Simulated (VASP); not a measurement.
# Ni: convergence, density of states at the Fermi level

Ni, Fm-3m (no. 225), 1 atom in the cell. PBEsol, density of states on a second, denser mesh; PAW potentials Ni (PBE set). VASP 6.6.1.

Wanted: states at the Fermi level within 5 %; Fermi level on the dense mesh within 0.02 eV.

POSCAR:
```
Ni
1.0
    0.0000000000      1.7375729330      1.7375729330
    1.7375729330      0.0000000000      1.7375729330
    1.7375729330      1.7375729330      0.0000000000
Ni
1
Direct
    0.0000000000      0.0000000000      0.0000000000
```

The series start from KSPACING_OPT: 0.16; k mesh: 10 × 10 × 10; Cutoff ENCUT (eV): 400; NEDOS: 3001. Each series keeps the choices made before it, and each single choice may use up half of a tolerance.

## KSPACING_OPT

| KSPACING_OPT | States at the Fermi level (states/eV/atom) | Fermi level on the dense mesh (eV) | Time (s) |
|---|---|---|---|
| 0.4 | 2.237 | 9.726 | 4.5 |
| 0.25 | 1.852 | 9.731 | 5.1 |
| 0.16 | 1.73 | 9.725 | 8.3 |
| 0.1 | 1.736 | 9.726 | 19 |
| 0.065 (reference) | 1.737 | 9.725 | 59 |

Chosen: 0.16, the loosest value from which every tighter one stays within half of the tolerance.

## k mesh

| k mesh | States at the Fermi level (states/eV/atom) | Fermi level on the dense mesh (eV) | Time (s) |
|---|---|---|---|
| 7 × 7 × 7 | 1.774 | 9.706 | 7.3 |
| 10 × 10 × 10 (reference) | 1.73 | 9.725 | 8.3 |

Chosen: 10 × 10 × 10; the next looser run is off by more than half of the tolerance, so convergence isn't shown beyond this value.

## Cutoff ENCUT (eV)

| Cutoff ENCUT (eV) | States at the Fermi level (states/eV/atom) | Fermi level on the dense mesh (eV) | Time (s) |
|---|---|---|---|
| 300 | 1.727 | 9.735 | 6.1 |
| 400 | 1.73 | 9.725 | 8.3 |
| 500 | 1.731 | 9.723 | 15 |
| 700 (reference) | 1.731 | 9.722 | 20 |

Chosen: 400.

## NEDOS

| NEDOS | States at the Fermi level (states/eV/atom) | Fermi level on the dense mesh (eV) | Time (s) |
|---|---|---|---|
| 301 | 1.733 | 9.722 | 7.9 |
| 1001 | 1.722 | 9.725 | 7.8 |
| 3001 (reference) | 1.73 | 9.725 | 8.3 |

Chosen: 301.

## All choices together

| Input | States at the Fermi level (states/eV/atom) | Fermi level on the dense mesh (eV) |
|---|---|---|
| program defaults, k points 0.5 per Å apart (naive) | 0.9897 | 9.718 |
| chosen settings | 1.733 | 9.722 |
| reference settings throughout | 1.739 | 9.722 |

The chosen settings stay within the tolerance of the reference run, but the reference itself isn't shown to be converged in: k mesh.

## The input

INCAR:
```
PREC = Accurate ; ENCUT = 400
EDIFF = 1E-6 ; ISMEAR = -5
SIGMA = 0.05 ; LASPH = T
LREAL = F ; ALGO = Normal
NELM = 120 ; LWAVE = F
LCHARG = F ; NBANDS = 17
KPAR = 2 ; GGA = PS
ISPIN = 2 ; MAGMOM = 1
LMAXMIX = 4 ; NEDOS = 301
KSPACING_OPT = 0.16
```

KPOINTS:
```
Automatic mesh
0
Gamma
  10 10 10
  0 0 0
```

Commands:
```
cat potpaw_PBE.64/Ni/POTCAR > POTCAR
mpirun -np 2 vasp_std > vasp.out
```

The chosen input took VASP 6.6.1 7.9 s on 2 cores (Intel Xeon 6975P-C (Granite Rapids)), a shared host.

## An input that fails: no diagonalisation on the second mesh

It runs to its end, but against the unchanged starting input it is off by 66 % in the states at the Fermi level, 24.802 eV in the Fermi level on the dense mesh.

Changes against the starting input:
```
+ KPOINTS_OPT_MODE = 0
```
